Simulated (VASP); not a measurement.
# LiInPt (P-6m2) in VASP: a series of runs

The runs below take LiInPt through single point, with PBEsol.

Program: VASP 6.6.1. These are calculated values, not measurements. Logs are shortened: lines on timing, memory, paths and dates and some standing lists are left out, and cuts for length are marked.

## Step 1: The cell of the first run

The structure is hexagonal, space group P-6m2 (No. 187). Conventional cell: a = 3.698 Å, b = 3.698 Å, c = 2.526 Å, α = 90.00°, β = 90.00°, γ = 120.00°. Li (site symmetry -6m2) has 3 Pt at 2.14 Å and 6 In at 2.48 Å and 2 Li at 2.53 Å within 2.8 Å. Within 3.3 Å of In (site symmetry -6m2) lie 6 Pt at 2.48 Å and 6 Li at 2.48 Å and 2 In at 2.53 Å. Within 2.8 Å of Pt (site symmetry -6m2) lie 3 Li at 2.14 Å and 6 In at 2.48 Å and 2 Pt at 2.53 Å.

## Step 2: Single point, PBEsol

The input, INCAR:

```
SYSTEM = LiInPt
  ALGO = Normal
  EDIFF = 1E-6
  ENCUT = 750
  GGA = PS
  GGA_COMPAT = .FALSE.
  ISIF = 2
  ISMEAR = -1
  LASPH = .TRUE.
  LCHARG = .FALSE.
  LREAL = .FALSE.
  LWAVE = .FALSE.
  NBANDS = 20
  NELM = 120
  PREC = Accurate
  SIGMA = 0.05
```

The input, KPOINTS:

```
k-points
0
G
  9 9 12
  0 0 0
```

The input, POSCAR:

```
LiInPt
1.0
    3.6981547394      0.0000000000      0.0000000000
   -1.8490773697      3.2026959514      0.0000000000
    0.0000000000      0.0000000000      2.5257310294
Li In Pt
1 1 1
Direct
    0.0000000000      0.0000000000      0.0000000000
    0.3333333333      0.6666666667      0.5000000000
    0.6666666667      0.3333333333      0.0000000000
```

Potentials or basis: VASP PAW PBE potentials, release 64 (Li_sv, In_d, Pt).

On the command line:

```sh
$ cat potpaw_PBE.64/Li_sv/POTCAR potpaw_PBE.64/In_d/POTCAR potpaw_PBE.64/Pt/POTCAR > POTCAR
$ mpirun -np 1 vasp_std > vasp.out
```

OUTCAR:

```text
SYSTEM = LiInPt
   EDIFF = 1E-6
   ENCUT = 750
   GGA = PS
   ISIF = 2
   ISMEAR = -1
   LASPH = .TRUE.
   LREAL = .FALSE.
   NELM = 120
   PREC = Accurate

 ion  position               nearest neighbor table
   1  0.000  0.000  0.000-   3 2.14   3 2.14   3 2.14   2 2.48   2 2.48   2 2.48   2 2.48   2 2.48
                             2 2.48
   2  0.333  0.667  0.500-   3 2.48   3 2.48   1 2.48   1 2.48   3 2.48   3 2.48   1 2.48   1 2.48
                             1 2.48   1 2.48   3 2.48   3 2.48
   3  0.667  0.333  0.000-   1 2.14   1 2.14   1 2.14   2 2.48   2 2.48   2 2.48   2 2.48   2 2.48
                             2 2.48

  LATTYP: Found a hexagonal cell.
 ALAT       =     3.6981547394
 C/A-ratio  =     0.6829706184

  Lattice vectors:

 A1 = (   3.6981547394,   0.0000000000,   0.0000000000)
 A2 = (  -1.8490773697,   3.2026959514,   0.0000000000)
 A3 = (   0.0000000000,   0.0000000000,   2.5257310294)

Analysis of symmetry for initial positions (statically):
=====================================================================
 Subroutine PRICEL returns:
 Original cell was already a primitive cell.

 Routine SETGRP: Setting up the symmetry group for a
 hexagonal supercell.

 Subroutine GETGRP returns: Found 12 space group operations
 (whereof 12 operations were pure point group operations)
 out of a pool of 24 trial point group operations.

The static configuration has the point symmetry D_3h.

Analysis of symmetry for dynamics (positions and initial velocities):
=====================================================================
 Subroutine PRICEL returns:
 Original cell was already a primitive cell.

 Routine SETGRP: Setting up the symmetry group for a
 hexagonal supercell.

 Subroutine GETGRP returns: Found 12 space group operations
 (whereof 12 operations were pure point group operations)
 out of a pool of 24 trial point group operations.

The dynamic configuration has the point symmetry D_3h.

 Subroutine INISYM returns: Found 12 space group operations
 (whereof 12 operations are pure point group operations),
 and found     1 'primitive' translations

----------------------------------------------------------------------------------------

                                     Primitive cell
[... 87 lines left out ...]
   ISPIN  =      1    spin polarized calculation?
   LNONCOLLINEAR =      F non collinear calculations
   LSORBIT =      F    spin-orbit coupling
   LASPH  =      T    aspherical Exc in radial PAW
   ENCUT  =  750.0 eV  55.12 Ry    7.42 a.u.   8.26  8.26  5.64*2*pi/ulx,y,z
   NELM   =    120;   NELMIN=  2; NELMDL= -5     # of ELM steps
   EDIFF  = 0.1E-05   stopping-criterion for ELM
   LREAL  =      F    real-space projection
   EDIFFG = 0.1E-04   stopping-criterion for IOM
   NSW    =      0    number of steps for IOM
   IBRION =     -1    ionic relax: 0-MD 1-quasi-New 2-CG
   NFREE  =      0    steps in history (QN), initial steepest desc. (CG)
   ISIF   =      2    stress and relaxation
   ISYM   =      2    0-nonsym 1-usesym 2-fastsym
   POTIM  = 0.5000    time-step for ionic-motion
   TEBEG  =    0.0;   TEEND  =   0.0 temperature during run
   PSTRESS=    0.0 pullay stress
   NELECT =      26.0000    total number of electrons
   NUPDOWN=      -1.0000    fix difference up-down
   EMIN   =  10.00;   EMAX   =-10.00  energy-range for DOS
   EFERMI =   0.00;   METHOD = LEGACY
   ISMEAR =    -1;   SIGMA  =   0.05  broadening in eV -4-tet -1-fermi 0-gaus
   EFERMI_NEDOS =   21; number of points for ismear=-14 and -15
   IALGO  =     38    algorithm
   IMIX   =      4    mixing-type and parameters
     AMIX     =   0.40;   BMIX     =  1.00
     AMIX_MAG =   1.60;   BMIX_MAG =  1.00
  volume/ion in A,a.u.               =       9.97        67.29
  Fermi-wavevector in a.u.,A,eV,Ry     =   1.562320  2.952357 33.209694  2.440844
  Thomas-Fermi vector in A             =   2.665256
   LORBIT       =      0    0 simple, 1 ext, 2 COOP (PROOUT), +10 PAW based schemes
   GGA     = PS    functional components
   LHFCALC =     F    Hartree Fock is set to
   AEXX    =    0.0000 exact exchange contribution
   IVDW    =     0    specifies the selected vdW correction
   LEPSILON=     F    determine dielectric tensor
   LRPA    =     F    only Hartree local field effects (RPA)
 non-spin polarized calculation
  energy-cutoff  :      750.00
  volume of cell :       29.91
 maximum number of plane-waves:      1428
 NGX is ok and might be reduce to    36
   NGX = 17   NGY = 17   NGZ = 11

 number of electron      26.0000000 magnetization

 Free energy of the ion-electron system (eV)
  ---------------------------------------------------
  ext. energy  EPLUGINS =         0.00000000
  ---------------------------------------------------
  free energy    TOTEN  =        -8.04408813 eV

  energy without entropy =       -8.04043983  energy(sigma->0) =       -8.04226398

 E-fermi :  16.2732     XC(G=0): -14.0171

 val. band max:       16.2203031455   @ k =   0.3333  -0.0000   0.5000
 cond. band min:      16.4353308623   @ k =   0.1111   0.1111   0.0833
 fundamental gap:      0.2150277168
 Fermi energy:        16.2731872845

 k-point     1 :       0.0000    0.0000    0.0000
  band No.  band energies     occupation
      1     -29.6836      2.00000
      2      -1.2513      2.00000
      3       0.1305      2.00000
      4       0.1305      2.00000
      5       0.7071      2.00000
      6       0.7071      2.00000
[... 541 lines left out ...]
     19      31.2576      0.00000
     20      31.5878      0.00000

 [... further k-points ...]

------------------------ aborting loop because EDIFF is reached ----------------------------------------

  FORCE on cell =-STRESS in cart. coord.  units (eV):
  Direction    XX          YY          ZZ          XY          YZ          ZX
  --------------------------------------------------------------------------------------
  -------------------------------------------------------------------------------------
  Total       29.2405933     29.2405933     29.1001989      0.0000000      0.0000000      0.0000000
  in kB     1566.0617153   1566.0617153   1558.5425016      0.0000000      0.0000000      0.0000000
  external PRESSURE =    1563.5553107 kB  Pullay stress =       0.0000000 kB

 VOLUME and BASIS-vectors are now :
 -----------------------------------------------------------------------------
  energy-cutoff  :      750.00
  volume of cell :       29.91
      direct lattice vectors                 reciprocal lattice vectors
     3.698154739  0.000000000  0.000000000     0.270405126  0.156118473  0.000000000
    -1.849077370  3.202695951  0.000000000     0.000000000  0.312236945  0.000000000
     0.000000000  0.000000000  2.525731029     0.000000000  0.000000000  0.395924977

 POSITION                                       TOTAL-FORCE (eV/Angst)
 -----------------------------------------------------------------------------------
      0.00000      0.00000      0.00000         0.000000      0.000000      0.000000
     -0.00000      2.13513      1.26287         0.000000      0.000000      0.000000
      1.84908      1.06757      0.00000        -0.000000      0.000000      0.000000
 -----------------------------------------------------------------------------------
    total drift:                                0.000000     -0.000000     -0.000000

  FREE ENERGIE OF THE ION-ELECTRON SYSTEM (eV)
  ---------------------------------------------------
  free  energy   TOTEN  =        -8.0440881300 eV

  energy  without entropy=       -8.0404398323  energy(sigma->0) =       -8.04226398
```

OSZICAR:

```text
N       E                     dE             d eps       ncg     rms          rms(c)
DAV:   1     0.244394227840E+03    0.24439E+03   -0.16032E+04  3424   0.245E+03
DAV:   2     0.102418793759E+02   -0.23415E+03   -0.22317E+03  3416   0.488E+02
DAV:   3    -0.820945518170E+01   -0.18451E+02   -0.18141E+02  3744   0.120E+02
DAV:   4    -0.895308434989E+01   -0.74363E+00   -0.73930E+00  4744   0.203E+01
DAV:   5    -0.897759425090E+01   -0.24510E-01   -0.24500E-01  4352   0.361E+00    0.233E+01
DAV:   6    -0.825100185003E+01    0.72659E+00   -0.10952E+00  4612   0.144E+01    0.113E+01
DAV:   7    -0.806130912373E+01    0.18969E+00   -0.20951E-01  4724   0.104E+01    0.301E+00
DAV:   8    -0.804542091771E+01    0.15888E-01   -0.25286E-02  3828   0.165E+00    0.101E+00
DAV:   9    -0.804403601875E+01    0.13849E-02   -0.47635E-03  4516   0.109E+00    0.186E-01
DAV:  10    -0.804407639185E+01   -0.40373E-04   -0.46135E-04  4824   0.376E-01    0.765E-02
DAV:  11    -0.804408768801E+01   -0.11296E-04   -0.32928E-05  4400   0.637E-02    0.787E-03
DAV:  12    -0.804408813001E+01   -0.44200E-06   -0.43143E-06  4156   0.165E-02
   1 F= -.80440881E+01 E0= -.80422640E+01  d E =-.364830E-02
```

It took 27 s on 1 thread of Intel Xeon 6975P-C (Granite Rapids), shared host; peak memory 0.25 GiB.

Results:

- Free energy: -8.0441 eV
- Pressure: 156.4 GPa
- Band gap on the k mesh: zero (bands 13 and 14 overlap by 6.88 eV)

Stress tensor (GPa, compression positive):
```
156.61   0.00   0.00
  0.00 156.61   0.00
  0.00   0.00 155.85
```

Levels at points of the mesh, in eV from the Fermi level:
```
           k point  band 10  band 11  band 12  band 13  band 14  band 15  band 16  band 17
(0.00, 0.00, 0.00)    -7.63    -2.90    -2.90     3.25     3.25     6.72     7.15     7.15
(0.00, 0.00, 0.50)    -6.29    -4.88    -4.88     1.67     6.08     6.08     7.26     8.05
```

Caveat: the cell stands under pressure; the PAW data sets were made with another functional, which shifts forces and pressure a little; spin-orbit coupling is left out, which moves the levels of the heavy elements.

## Step 3: Single point, PBEsol (9.97 Å³/atom)

The input, INCAR:

```
  PREC = Accurate
  ENCUT = 750
  EDIFF = 1E-6
  ISMEAR = -1
  SIGMA = 0.05
  LREAL = F
  LASPH = T
  NELM = 120
  ALGO = Normal
  ISIF = 2
  LWAVE = F
  LCHARG = F
  GGA = PS
  NBANDS = 20
  GGA_COMPAT = F
```

The input, KPOINTS:

```
regular mesh
0
Gamma
  9 9 12
```

POSCAR is that of step 2.

Potentials or basis: VASP PAW PBE potentials, release 64 (Li_sv, In_d, Pt).

On the command line:

```sh
$ cat potpaw_PBE.64/Li_sv/POTCAR potpaw_PBE.64/In_d/POTCAR potpaw_PBE.64/Pt/POTCAR > POTCAR
$ mpirun -np 1 vasp_std > vasp.out
```

It took 27 s on 1 thread of Intel Xeon 6975P-C (Granite Rapids), shared host; peak memory 0.25 GiB.

The run converged. Its results:

| Item | Value |
| --- | --- |
| Free energy | -8.0441 eV |
| Pressure | 156.4 GPa |
| Band gap on the k mesh | zero (bands 13 and 14 overlap by 6.88 eV) |

Stress tensor (GPa, compression positive):
```
156.61   0.00   0.00
  0.00 156.61   0.00
  0.00   0.00 155.85
```

Levels at points of the mesh, in eV from the Fermi level:
| k point | band 9 | band 10 | band 11 | band 12 | band 13 | band 14 | band 15 | band 16 | band 17 | band 18 |
| --- | --- | --- | --- | --- | --- | --- | --- | --- | --- | --- |
| (0.00, 0.00, 0.00) | -7.63 | -7.63 | -2.90 | -2.90 | 3.25 | 3.25 | 6.72 | 7.15 | 7.15 | 8.53 |
| (0.00, 0.00, 0.50) | -6.29 | -6.29 | -4.88 | -4.88 | 1.67 | 6.08 | 6.08 | 7.26 | 8.05 | 8.05 |

Caveat: the cell stands under pressure; the PAW data sets were made with another functional, which shifts forces and pressure a little; spin-orbit coupling is left out, which moves the levels of the heavy elements.

## Step 4: Single point, PBEsol

This run uses another cell than the first one, of 12.46 Å³/atom.

The input, INCAR:

```
SYSTEM = LiInPt
  PREC = Accurate
  ENCUT = 750
  EDIFF = 1E-6
  ISMEAR = -1
  SIGMA = 0.05
  LREAL = .False.
  LASPH = .True.
  NELM = 120
  ALGO = Normal
  ISIF = 2
  LWAVE = .False.
  LCHARG = .False.
  GGA = PS
  NBANDS = 20
  GGA_COMPAT = .False.
```

The input, KPOINTS:

```
regular mesh
0
Gamma
  9 9 12
  0 0 0
```

The input, POSCAR:

```
LiInPt
1.0
    4.0179494252      0.0000000000      0.0000000000
   -2.0089747126      3.4796462733      0.0000000000
    0.0000000000      0.0000000000      2.6745969137
Li In Pt
1 1 1
Direct
    0.0000000000      0.0000000000      0.0000000000
    0.3333333333      0.6666666667      0.5000000000
    0.6666666667      0.3333333333      0.0000000000
```

On the command line:

```sh
$ cat potpaw_PBE.64/Li_sv/POTCAR potpaw_PBE.64/In_d/POTCAR potpaw_PBE.64/Pt/POTCAR > POTCAR
$ mpirun -np 1 vasp_std > vasp.out
```

It took 31 s on 1 thread of Intel Xeon 6975P-C (Granite Rapids), shared host; peak memory 0.27 GiB.

Results (log left out):

```
Free energy            : -12.3428 eV
Pressure               : 46.5 GPa
Band gap on the k mesh : zero (bands 13 and 14 overlap by 6.06 eV)
```

Stress tensor (GPa, compression positive):
```
46.58  0.00  0.00
 0.00 46.58  0.00
 0.00  0.00 46.26
```

Levels at points of the mesh, in eV from the Fermi level:
| k point | band 9 | band 10 | band 11 | band 12 | band 13 | band 14 | band 15 | band 16 | band 17 | band 18 |
| --- | --- | --- | --- | --- | --- | --- | --- | --- | --- | --- |
| (0.00, 0.00, 0.00) | -5.75 | -5.75 | -2.15 | -2.15 | 2.59 | 2.59 | 5.08 | 5.78 | 5.78 | 7.69 |
| (0.00, 0.00, 0.50) | -5.00 | -5.00 | -3.80 | -3.80 | 1.26 | 5.77 | 5.77 | 7.07 | 7.33 | 7.33 |

Caveat: the cell stands under pressure; the PAW data sets were made with another functional, which shifts forces and pressure a little; spin-orbit coupling is left out, which moves the levels of the heavy elements.

(Continued in part 2 of 2.)
